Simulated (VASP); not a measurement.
TaSeS, 3 atoms in the cell. It takes space group P3m1 (No. 156, trigonal). Conventional cell: a = 3.433 Å, b = 3.433 Å, c = 6.400 Å, α = 90.00°, β = 90.00°, γ = 120.00°. Ta (site symmetry 3m) has 3 S at 2.49 Å and 3 Se at 2.62 Å as nearest neighbours. Around Se (site symmetry 3m) lie 3 Ta at 2.62 Å. Around S (site symmetry 3m) lie 3 Ta at 2.49 Å. The cell comes from a database or a generator and needn't be the stable form of this composition.

- Program: VASP 6.6.1
- Task: single point
- Functional: PBE
- Potentials or basis: VASP PAW PBE potentials, release 64 (Ta_pv, Se, S)
- Cutoff: 520 eV
- k mesh: 9 × 9 × 4
- Occupations: fermi-dirac, width 0.05 eV
- Spin: no spin polarisation
- Further INCAR settings: ALGO = Normal; EDIFF = 1e-07; NBANDS = 18

Potentials or basis: VASP PAW PBE potentials, release 64 (Ta_pv, Se, S).

Launch:

```sh
$ cat potpaw_PBE.64/Ta_pv/POTCAR potpaw_PBE.64/Se/POTCAR potpaw_PBE.64/S/POTCAR > POTCAR
$ mpirun -np 1 vasp_std > vasp.out
```

Hardware: 1 thread of Intel(R) Xeon(R) Platinum 8488C (Sapphire Rapids), with other jobs on the host.

Estimate the wall time of this run.

Wall time 53 s on 1 thread of Intel(R) Xeon(R) Platinum 8488C (Sapphire Rapids) (shared host), peak memory 0.21 GiB. Counts: scf iterations 15, k points 43.
